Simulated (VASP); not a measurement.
# A vacancy on the O site in KTaO3, part 2 of 3

Aim: the formation energy and local structure of a vacancy on the O site in KTaO3. The start is a cell from a database of measured crystal structures.

VASP 6.6.1, plane waves and PAW; the level of theory is named at each step.

So far. Step 6 (Relaxing the defect, charge 0): The 2 first neighbours (Ta) lie 2.02 Å from the site in the perfect crystal and 2.08 Å on average after the relaxation (+3.1 %). Step 6 (Relaxing the defect, charge 0): Levels at the Fermi energy are partly filled: the carrier is shared among close levels or spread over a band.

## Step 7: Relax the defect, with spin, charge 0

This step: PBE, spin-polarised, with small moments to start from; plane waves and PAW (Ta, K_pv, O) (VASP 6.6.1).

The run without spin left next to no gap between filled and empty levels, or none was read from it, so the cell relaxes again with spin allowed, from small moments on four atoms at or near the defect.

INCAR reads:

```
SYSTEM = K8Ta8O23
PREC = Normal
ENCUT = 400
EDIFF = 1E-05
NELM = 120
ISMEAR = 0
SIGMA = 0.05
LREAL = Auto
ALGO = Fast
GGA = PE
NBANDS = 144
ISPIN = 2
MAGMOM = 0.6 0.6 0 0 0 0 0 0 0 0 0 0 0 0 0.6 0 0 0 0 0 0 0 0 0 0 0 0.6 0 0 0 0 0 0 0 0 0 0 0 0
LASPH = .TRUE.
LMAXMIX = 4
LORBIT = 11
LWAVE = True
LCHARG = .FALSE.
KPAR = 4
IBRION = 2
NSW = 40
ISIF = 2
EDIFFG = -0.03
POTIM = 0.4
MAXMIX = 40
ISYM = 0
```

POSCAR reads:

```
K8Ta8O23
1.0
    8.0638866430      0.0000000000      0.0000000000
    0.0000000000      8.0638866430      0.0000000000
    0.0000000000      0.0000000000      8.0638866430
Ta K O
8 8 23
Direct
    0.9993836934      0.9999131765      0.9930053510
    0.9996689268      0.0000308725      0.5085040339
    0.9994014657      0.4998946891      0.0015176463
    0.9998216214      0.4999506876      0.4990858343
    0.4994230400      0.0000597324      0.0014607626
    0.4995258067      0.0002182119      0.4989794761
    0.4993804792      0.5001427757      0.0004253833
    0.4998277051      0.5003183499      0.5003393000
    0.2522105757      0.2529347171      0.2503256427
    0.2527591945      0.2532061750      0.7504353295
    0.2522721997      0.7470853169      0.2502538448
    0.2525788687      0.7467777912      0.7504164695
    0.7467115831      0.2528620301      0.2505722644
    0.7461967583      0.2531250802      0.7503493510
    0.7467032258      0.7472177048      0.2505743574
    0.7463638403      0.7468732541      0.7502818301
    0.9997860411      0.9997852595      0.7507627303
    0.9994552662      0.4996603327      0.2505696350
    0.9994238713      0.5001136808      0.7506039969
    0.4996433191      0.9999188528      0.2502216845
    0.4988484349      0.9998988022      0.7502675518
    0.4995320678      0.5000519439      0.2502277503
    0.4995341087      0.5000453713      0.7502714040
    0.9989438771      0.2463404470      0.0075204543
    0.9999193011      0.2465111292      0.4941010995
    0.9993669275      0.7534011097      0.0079280394
    0.9995428225      0.7535864252      0.4937544529
    0.4992628267      0.2492170775      0.9998953687
    0.4994260160      0.2494237881      0.5003827056
    0.4986604925      0.7506173208      0.9998841364
    0.4999902110      0.7507447599      0.5003765512
    0.2456136987      0.0000915346      0.0077514575
    0.2460007158      0.9999362979      0.4933054586
    0.2486542148      0.4995506732      0.0001557971
    0.2489031839      0.5004112040      0.5006794991
    0.7525951522      0.9996802560      0.0069372220
    0.7530198267      0.0003303185      0.4937819218
    0.7499436211      0.5001538542      0.0001810301
    0.7502783589      0.4998494362      0.5006790661
```

KPOINTS reads:

```
Automatic mesh
0
Gamma
2 2 2
0 0 0
```

The projector-augmented-wave data sets are Ta, K_pv and O (PBE family, release 64).

On the command line:

```bash
> mpirun -np 4 vasp_std
```

The job ended after 2.6 min (4 MPI ranks of Intel Xeon 6975P-C (Granite Rapids), shared host; peak memory 2.7 GiB; 10 min of CPU time).

Hardly anything moved in the relaxation; the energy changed by under 0.2 meV an atom.

Numbers from this step:

| Quantity | Value |
| --- | --- |
| electronic cycles | 24 |
| energy at zero smearing | -317.3112 eV |
| moment of the cell, from the last line of the log | -0.0067 μB |

Spin moment in the PAW sphere by element, in μB:

| element | atoms | mean | spread (r.m.s.) | least | largest |
| --- | --- | --- | --- | --- | --- |
| Ta | 8 | -0.0006 | 0.0076 | -0.0120 | 0.0090 |
| K | 8 | 0.0000 | 0.0000 | 0.0000 | 0.0000 |
| O | 23 | 0.0000 | 0.0006 | -0.0010 | 0.0010 |

The atoms nearest the centre:

| atom | distance (Å) | spin moment in the PAW sphere (μB) |
| --- | --- | --- |
| Ta1 | 2.07 | -0.0030 |
| Ta2 | 2.08 | 0.0090 |
| O32 | 2.78 | 0.0000 |
| O26 | 2.79 | 0.0000 |
| O24 | 2.79 | 0.0000 |
| O33 | 2.79 | -0.0010 |
| O27 | 2.79 | -0.0010 |
| O36 | 2.80 | 0.0000 |
| O25 | 2.80 | -0.0010 |
| O37 | 2.80 | -0.0010 |
| K9 | 2.88 | 0.0000 |
| K11 | 2.88 | 0.0000 |
| K15 | 2.89 | 0.0000 |
| K13 | 2.89 | 0.0000 |

The start already met the threshold, so nothing moved, which says little where the restoring forces are soft.

The 2 first neighbours (Ta) lie 2.02 Å from the site in the perfect crystal and 2.08 Å on average after the relaxation (+3.1 %).

Levels at the Fermi energy are partly filled: the carrier is shared among close levels or spread over a band.

## Step 8: Relaxing the defect, charge 2

This step: PBE; plane waves and PAW (Ta, K_pv, O) (VASP 6.6.1).

This cell carries charge +2, set by NELECT and balanced by a uniform background.

INCAR reads:

```
SYSTEM = K8Ta8O23
PREC = Normal
ENCUT = 400
EDIFF = 1E-05
NELM = 120
ISMEAR = 0
SIGMA = 0.05
LREAL = Auto
ALGO = Fast
GGA = PE
NELECT = 232
NBANDS = 144
LASPH = .TRUE.
LORBIT = 11
LWAVE = True
LCHARG = .FALSE.
KPAR = 4
IBRION = 2
NSW = 50
ISIF = 2
EDIFFG = -0.03
POTIM = 0.4
MAXMIX = 40
ISYM = 0
```

POSCAR reads:

```
K8Ta8O23
1.0
    8.0638866430      0.0000000000      0.0000000000
    0.0000000000      8.0638866430      0.0000000000
    0.0000000000      0.0000000000      8.0638866430
Ta K O
8 8 23
Direct
    0.0012856700      0.0030566600      0.0012293200
    0.9951518800      0.0033681900      0.5016606400
    0.0000000000      0.5000000000      0.0000000000
    0.0000000000      0.5000000000      0.5000000000
    0.5000000000      0.0000000000      0.0000000000
    0.5000000000      0.0000000000      0.5000000000
    0.5000000000      0.5000000000      0.0000000000
    0.5000000000      0.5000000000      0.5000000000
    0.2399136900      0.2429723200      0.2493498000
    0.2500000000      0.2500000000      0.7500000000
    0.2578789800      0.7458629600      0.2485952000
    0.2500000000      0.7500000000      0.7500000000
    0.7480877500      0.2438686800      0.2506230200
    0.7500000000      0.2500000000      0.7500000000
    0.7497319800      0.7464852500      0.2496344100
    0.7500000000      0.7500000000      0.7500000000
    0.0000000000      0.0000000000      0.7500000000
    0.0000000000      0.5000000000      0.2500000000
    0.0000000000      0.5000000000      0.7500000000
    0.5000000000      0.0000000000      0.2500000000
    0.5000000000      0.0000000000      0.7500000000
    0.5000000000      0.5000000000      0.2500000000
    0.5000000000      0.5000000000      0.7500000000
    0.0009464000      0.2545560400      0.9988931100
    0.9969835300      0.2527985700      0.5009428900
    0.0033329500      0.7487157000      0.9944872100
    0.9995907300      0.7483413900      0.5028844300
    0.5000000000      0.2500000000      0.0000000000
    0.5000000000      0.2500000000      0.5000000000
    0.5000000000      0.7500000000      0.0000000000
    0.5000000000      0.7500000000      0.5000000000
    0.2490370100      0.0039276700      0.9916261700
    0.2494841600      0.0001227700      0.4946972900
    0.2500000000      0.5000000000      0.0000000000
    0.2500000000      0.5000000000      0.5000000000
    0.7514246100      0.9967420600      0.9943662900
    0.7565231000      0.9995859600      0.4974383400
    0.7500000000      0.5000000000      0.0000000000
    0.7500000000      0.5000000000      0.5000000000
```

KPOINTS is that of step 7.

On the command line:

```bash
> mpirun -np 4 vasp_std
```

It took 22 min on 4 MPI ranks; peak memory 1.9 GiB.

Step by step (22 of 50):

| step | energy less that of the first step (eV) | largest force (eV/Å) |
| --- | --- | --- |
| 1 | 0.0000 | 5.7081 |
| 3 | -1.8204 | 0.7341 |
| 6 | -1.9850 | 0.8755 |
| 8 | -2.1498 | 0.4380 |
| 10 | -2.1644 | 0.3894 |
| 13 | -2.1746 | 0.0811 |
| 15 | -2.1763 | 0.0788 |
| 17 | -2.1776 | 0.0606 |
| 20 | -2.1795 | 0.1174 |
| 22 | -2.1808 | 0.0657 |
| 24 | -2.1821 | 0.0470 |
| 27 | -2.1855 | 0.1191 |
| 29 | -2.1866 | 0.1151 |
| 31 | -2.1893 | 0.1550 |
| 34 | -2.1963 | 0.1346 |
| 36 | -2.2011 | 0.1231 |
| 38 | -2.2052 | 0.0846 |
| 41 | -2.2070 | 0.0628 |
| 43 | -2.2077 | 0.0711 |
| 45 | -2.2088 | 0.0512 |
| 48 | -2.2099 | 0.0576 |
| 50 | -2.2108 | 0.0348 |

The atoms that moved most (Å):

| atom | dx | dy | dz | length |
| --- | --- | --- | --- | --- |
| O32 | -0.033 | -0.029 | 0.168 | 0.173 |
| Ta1 | -0.032 | -0.030 | -0.164 | 0.170 |
| O36 | 0.061 | 0.028 | 0.147 | 0.162 |
| K9 | 0.124 | 0.103 | 0.010 | 0.162 |
| O27 | 0.022 | 0.071 | -0.141 | 0.159 |
| O26 | -0.007 | 0.068 | 0.143 | 0.158 |
| O25 | 0.042 | -0.075 | -0.124 | 0.151 |
| O24 | 0.012 | -0.092 | 0.107 | 0.142 |

The relaxed structure:

```xyz
39
Lattice="8.0639 0.0000 0.0000 0.0000 8.0639 0.0000 0.0000 0.0000 8.0639" Properties=species:S:1:pos:R:3 pbc="T T T"
Ta   -0.0213   -0.0058   -0.1542
Ta    8.0423   -0.0065    4.1647
Ta   -0.0454    4.0244    0.0678
Ta   -0.0463    4.0222    4.0612
Ta    3.9963   -0.0207    0.0741
Ta    3.9950   -0.0251    4.0673
Ta    3.9797    4.0085    0.0331
Ta    3.9798    4.0032    4.0664
K     2.0588    2.0626    2.0203
K     2.0537    2.0597    6.0544
K     2.0582    5.9901    2.0207
K     2.0547    5.9908    6.0540
K     5.9833    2.0587    2.0203
K     5.9800    2.0595    6.0537
K     5.9842    5.9953    2.0206
K     5.9802    5.9926    6.0530
O    -0.0039   -0.0030    6.0367
O     0.0226    4.0314    1.9926
O     0.0232    4.0301    6.0139
O     4.0411    0.0077    1.9946
O     4.0359    0.0078    6.0162
O     4.0512    4.0392    1.9822
O     4.0516    4.0394    6.0152
O     0.0192    1.9603    8.1619
O     8.0818    1.9635    3.9158
O     0.0204    6.1058    8.1623
O     8.0823    6.1054    3.9146
O     4.0486    2.0114   -0.0342
O     4.0491    2.0148    4.0111
O     4.0478    6.0710   -0.0338
O     4.0486    6.0709    4.0111
O     1.9748    0.0026    8.1639
O     1.9771    0.0032    3.9133
O     2.0300    4.0337   -0.0349
O     2.0314    4.0362    4.0094
O     6.1208    8.0654    8.1659
O     6.1187    8.0672    3.9111
O     6.0886    4.0349   -0.0323
O     6.0870    4.0366    4.0102
```

The run used up its steps with a largest force of 0.03 eV/Å at its last finished step, so it is continued.

## Step 9: Going on with the relaxation

The relaxation goes on from where it stopped.

This cell carries charge +2, set by NELECT and balanced by a uniform background.

INCAR, as its differences from that of step 8:

```diff
@@ -17,3 +17,3 @@
 KPAR = 4
-IBRION = 2
+IBRION = 1
 NSW = 50
@@ -21,3 +21,3 @@
 EDIFFG = -0.03
-POTIM = 0.4
+POTIM = 0.3
 MAXMIX = 40
```

POSCAR reads:

```
K8Ta8O23
1.0
    8.0638866430      0.0000000000      0.0000000000
    0.0000000000      8.0638866430      0.0000000000
    0.0000000000      0.0000000000      8.0638866430
Ta K O
8 8 23
Direct
    0.9973644458      0.9992847139      0.9808719234
    0.9973231055      0.9991990421      0.5164668473
    0.9943681417      0.4990617967      0.0084107821
    0.9942612339      0.4987870830      0.5036274306
    0.4955788788      0.9974289356      0.0091906385
    0.4954143419      0.9968835689      0.5043844646
    0.4935152955      0.4970870865      0.0041031265
    0.4935322547      0.4964327077      0.5042750288
    0.2553133117      0.2557817446      0.2505361744
    0.2546825897      0.2554202852      0.7508102691
    0.2552393591      0.7428305630      0.2505893359
    0.2547980625      0.7429164210      0.7507533654
    0.7419898257      0.2553021509      0.2505369382
    0.7415759142      0.2553985359      0.7507150406
    0.7420975180      0.7434774753      0.2505727899
    0.7415984871      0.7431361281      0.7506252072
    0.9995220512      0.9996281785      0.7486067091
    0.0028027235      0.4999269668      0.2470954638
    0.0028745428      0.4997702602      0.7457842017
    0.5011400965      0.0009506830      0.2473445209
    0.5004910049      0.0009720677      0.7460610308
    0.5023919283      0.5009013184      0.2458081906
    0.5024319870      0.5009191668      0.7459468465
    0.0023807918      0.2431008754      0.0121523234
    0.0022237431      0.2434948211      0.4855942906
    0.0025238117      0.7571759338      0.0121995642
    0.0022850132      0.7571305665      0.4854470182
    0.5020683805      0.2494336299      0.9957576017
    0.5021292422      0.2498552701      0.4974145835
    0.5019665169      0.7528607121      0.9958061967
    0.5020687894      0.7528492900      0.4974150908
    0.2448941901      0.0003242093      0.0123997536
    0.2451734769      0.0004004507      0.4852929745
    0.2517383968      0.5002126204      0.9956696766
    0.2519139540      0.5005268070      0.4972001423
    0.7590347345      0.0001860497      0.0126546995
    0.7587787737      0.0004088550      0.4850164566
    0.7550434753      0.5003713102      0.9959918866
    0.7548420502      0.5005759391      0.4972995353
```

KPOINTS is that of step 8.

On the command line:

```bash
> mpirun -np 4 vasp_std
```

Elapsed: 81 s, on 4 MPI ranks; peak memory 1.8 GiB.

Hardly anything moved in the relaxation; the energy changed by under 0.2 meV an atom.

This step gave:

```
electronic cycles   : 19
electrons           : 232
free energy (TOTEN) : -322.2479 eV
Fermi energy        : 0.7572 eV
```

The run ended after 2 ionic steps, 0.000 eV below its first step, once the forces on the free atoms met EDIFFG = -0.03.

The 2 first neighbours (Ta) lie 2.02 Å from the site in the perfect crystal and 2.16 Å on average after the relaxation (+7.1 %).

## Step 10: The defect cell, charge -2

This cell carries charge -2, set by NELECT and balanced by a uniform background.

INCAR, as its differences from that of step 9:

```diff
@@ -10,4 +10,4 @@
 GGA = PE
-NELECT = 232
-NBANDS = 144
+NELECT = 236
+NBANDS = 148
 LASPH = .TRUE.
@@ -17,3 +17,3 @@
 KPAR = 4
-IBRION = 1
+IBRION = 2
 NSW = 50
@@ -21,3 +21,3 @@
 EDIFFG = -0.03
-POTIM = 0.3
+POTIM = 0.4
 MAXMIX = 40
```

POSCAR reads:

```
K8Ta8O23
1.0
    8.0638866430      0.0000000000      0.0000000000
    0.0000000000      8.0638866430      0.0000000000
    0.0000000000      0.0000000000      8.0638866430
Ta K O
8 8 23
Direct
    0.0007033300      0.9980552200      0.9984632800
    0.9909170300      0.0066954300      0.5042566300
    0.0000000000      0.5000000000      0.0000000000
    0.0000000000      0.5000000000      0.5000000000
    0.5000000000      0.0000000000      0.0000000000
    0.5000000000      0.0000000000      0.5000000000
    0.5000000000      0.5000000000      0.0000000000
    0.5000000000      0.5000000000      0.5000000000
    0.2462396900      0.2529136600      0.2576515300
    0.2500000000      0.2500000000      0.7500000000
    0.2531304700      0.7504788600      0.2540117500
    0.2500000000      0.7500000000      0.7500000000
    0.7493684400      0.2532309200      0.2457971300
    0.7500000000      0.2500000000      0.7500000000
    0.7471559700      0.7459855800      0.2479044100
    0.7500000000      0.7500000000      0.7500000000
    0.0000000000      0.0000000000      0.7500000000
    0.0000000000      0.5000000000      0.2500000000
    0.0000000000      0.5000000000      0.7500000000
    0.5000000000      0.0000000000      0.2500000000
    0.5000000000      0.0000000000      0.7500000000
    0.5000000000      0.5000000000      0.2500000000
    0.5000000000      0.5000000000      0.7500000000
    0.0002745300      0.2556180800      0.9999666800
    0.9972389700      0.2517780400      0.4997150700
    0.9953340600      0.7467073000      0.0065729300
    0.0013182900      0.7515490800      0.4989711500
    0.5000000000      0.2500000000      0.0000000000
    0.5000000000      0.2500000000      0.5000000000
    0.5000000000      0.7500000000      0.0000000000
    0.5000000000      0.7500000000      0.5000000000
    0.2468884000      0.9991732200      0.0001763600
    0.2483828500      0.9973850500      0.4974780700
    0.2500000000      0.5000000000      0.0000000000
    0.2500000000      0.5000000000      0.5000000000
    0.7591420100      0.0011855900      0.9983023100
    0.7569630200      0.9961040400      0.5036030200
    0.7500000000      0.5000000000      0.0000000000
    0.7500000000      0.5000000000      0.5000000000
```

KPOINTS is that of step 9.

On the command line:

```bash
> mpirun -np 4 vasp_std
```

It took 8.2 min on 4 MPI ranks; peak memory 1.9 GiB.

Step by step:

| step | energy less that of the first step (eV) | largest force (eV/Å) |
| --- | --- | --- |
| 1 | 0.0000 | 2.9459 |
| 2 | -0.3061 | 1.6054 |
| 3 | -0.3419 | 0.8640 |
| 4 | -0.4038 | 0.2492 |
| 5 | -0.4038 | 0.2555 |
| 6 | -0.4250 | 0.2087 |
| 7 | -0.4289 | 0.3367 |
| 8 | -0.4419 | 0.1352 |
| 9 | -0.4428 | 0.1546 |
| 10 | -0.4465 | 0.0646 |
| 11 | -0.4466 | 0.0709 |
| 12 | -0.4477 | 0.0368 |
| 13 | -0.4478 | 0.0541 |
| 14 | -0.4483 | 0.0448 |
| 15 | -0.4483 | 0.0519 |
| 16 | -0.4485 | 0.0513 |
| 17 | -0.4485 | 0.0484 |
| 18 | -0.4487 | 0.0226 |

The atoms that moved most (Å):

| atom | dx | dy | dz | length |
| --- | --- | --- | --- | --- |
| Ta2 | 0.073 | -0.052 | 0.025 | 0.093 |
| O24 | -0.002 | -0.071 | 0.045 | 0.084 |
| K9 | 0.059 | 0.009 | -0.058 | 0.083 |
| O37 | -0.031 | 0.031 | -0.068 | 0.081 |
| O36 | -0.048 | -0.007 | 0.058 | 0.076 |
| O26 | 0.035 | 0.055 | -0.003 | 0.065 |
| O25 | 0.019 | -0.039 | -0.035 | 0.056 |
| O32 | -0.003 | 0.007 | 0.048 | 0.049 |

Final coordinates:

```
Ta K O
1.0
     8.06389    0.00000    0.00000
     0.00000    8.06389    0.00000
     0.00000    0.00000    8.06389
Ta K O
8 8 23
Direct
  0.99995 0.00003 0.99361
  0.99991 0.00021 0.50737
  0.99989 0.50015 0.00155
  0.99961 0.50031 0.49910
  0.49995 0.00012 0.00148
  0.49987 0.00023 0.49903
  0.49977 0.50017 0.00027
  0.49962 0.50020 0.50049
  0.25352 0.25402 0.25040
  0.25289 0.25334 0.75034
  0.25376 0.74638 0.25039
  0.25306 0.74706 0.75028
  0.74604 0.25394 0.25020
  0.74675 0.25335 0.75031
  0.74593 0.74635 0.25025
  0.74661 0.74705 0.75033
  0.00009 0.99993 0.75046
  0.99980 0.50003 0.25034
  0.99979 0.50050 0.75033
  0.50003 0.00014 0.25026
  0.49968 0.00016 0.75025
  0.49979 0.50011 0.25028
  0.49979 0.50012 0.75025
  0.00005 0.24680 0.00558
  0.99961 0.24696 0.49533
  0.99968 0.75355 0.00618
  0.99997 0.75363 0.49465
  0.49963 0.24958 0.00023
  0.49995 0.24960 0.50024
  0.49999 0.75072 0.00023
  0.49967 0.75072 0.50025
  0.24656 0.00003 0.00614
  0.24641 0.00027 0.49470
  0.24924 0.50040 0.00029
  0.24914 0.50001 0.50030
  0.75321 0.00035 0.00555
  0.75318 0.99998 0.49513
  0.75040 0.50008 0.00027
  0.75030 0.50026 0.50025
```

The run ended after 18 ionic steps, 0.449 eV below its first step, once the forces on the free atoms met EDIFFG = -0.03.

The 2 first neighbours (Ta) lie 2.02 Å from the site in the perfect crystal and 2.07 Å on average after the relaxation (+2.8 %).

Levels at the Fermi energy are partly filled: the carrier is shared among close levels or spread over a band.

(Part 2 of 3 ends here.)

[Lines on the potential files, build, host, timing and source positions are cut from VASP's logs without a mark.]

[Logs are printed without paths, hosts, clocks, repeated set-up lines and the standing remarks that a program may print on its own settings, such as how far it seeks lower states.]

[Hosts, paths, dates, database ids (printed as entryN), source tags and the programs' standing remarks are cut or masked in the printed files.]

[In band tables of VASP the shares of atoms and orbitals are scaled to a sum of 1 inside the atoms' spheres.]

[Runs that stopped without an error message from VASP are left out.]
